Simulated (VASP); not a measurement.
Write the native input for VASP 6.6.1 that does the following.

* Task: single point
* Functional: PBE
* Potentials or basis: VASP PAW PBE potentials, release 64 (Li_sv, Hg)
* Cutoff: 520 eV
* k mesh: 2 × 2 × 2
* Occupations: fermi-dirac, width 0.1 eV
* Spin: no spin polarisation
* Dipole correction: no
* Further INCAR settings: LREAL = Auto; ALGO = Fast; EDIFF = 1e-06; NBANDS = 72

The structure of Li7Hg8 (a cell with a defect) lies in POSCAR:

```
Li7Hg8
1.0
    6.5326280000      0.0000000000      0.0000000000
    0.0000000000      6.5326280000      0.0000000000
    0.0000000000      0.0000000000      6.5326280000
Li Hg
7 8
Direct
   -0.0007324770     -0.0006138418      0.0003190140
   -0.0008619808      0.0346156248      0.5001999195
   -0.0007932489      0.4969260457      0.0002579360
   -0.0008857079      0.4658237083      0.5002639060
    0.4991243953     -0.3881041443      0.0001991542
    0.4991952703     -0.0006384873      0.5002697230
    0.4992243550      0.4969497727      0.5003332503
    0.2668393180      0.2463313386      0.2326080714
    0.2668076309      0.2462976615      0.7678817774
    0.2358690867      0.7551319316      0.2636029482
    0.2358279088      0.7551815288      0.7369187408
    0.7314733060      0.2462998046      0.2325626073
    0.7315037685      0.2462687298      0.7679296908
    0.7624432311      0.7551547402      0.2635212046
    0.7625014007      0.7552025004      0.7369839519
```

The input as run:

INCAR

```
SYSTEM = Li7Hg8
PREC = Accurate ; ENCUT = 520
EDIFF = 1E-6 ; ISMEAR = -1
SIGMA = 0.1 ; LREAL = Auto
LASPH = .True. ; NELM = 100
ALGO = Fast ; ISIF = 2
LWAVE = .False. ; LCHARG = .False.
GGA = PE ; NBANDS = 72
```

KPOINTS

```
regular mesh
0
Gamma
  2 2 2
  0 0 0
```

Potentials or basis: VASP PAW PBE potentials, release 64 (Li_sv, Hg).

Run with:

```sh
$ cat potpaw_PBE.64/Li_sv/POTCAR potpaw_PBE.64/Hg/POTCAR > POTCAR
$ mpirun -np 1 vasp_std > vasp.out
```

It gave:

```
Largest force          : 0.560 eV/Å
Band gap on the k mesh : none (metal or under the smearing width)
```

Caveat: the k mesh is coarse (spacing up to 0.48 Å⁻¹), so the values aren't converged.

Run time: 4.4 min on 1 thread of Intel(R) Xeon(R) Platinum 8488C (Sapphire Rapids), with other jobs on the host, peak memory 0.4 GiB.
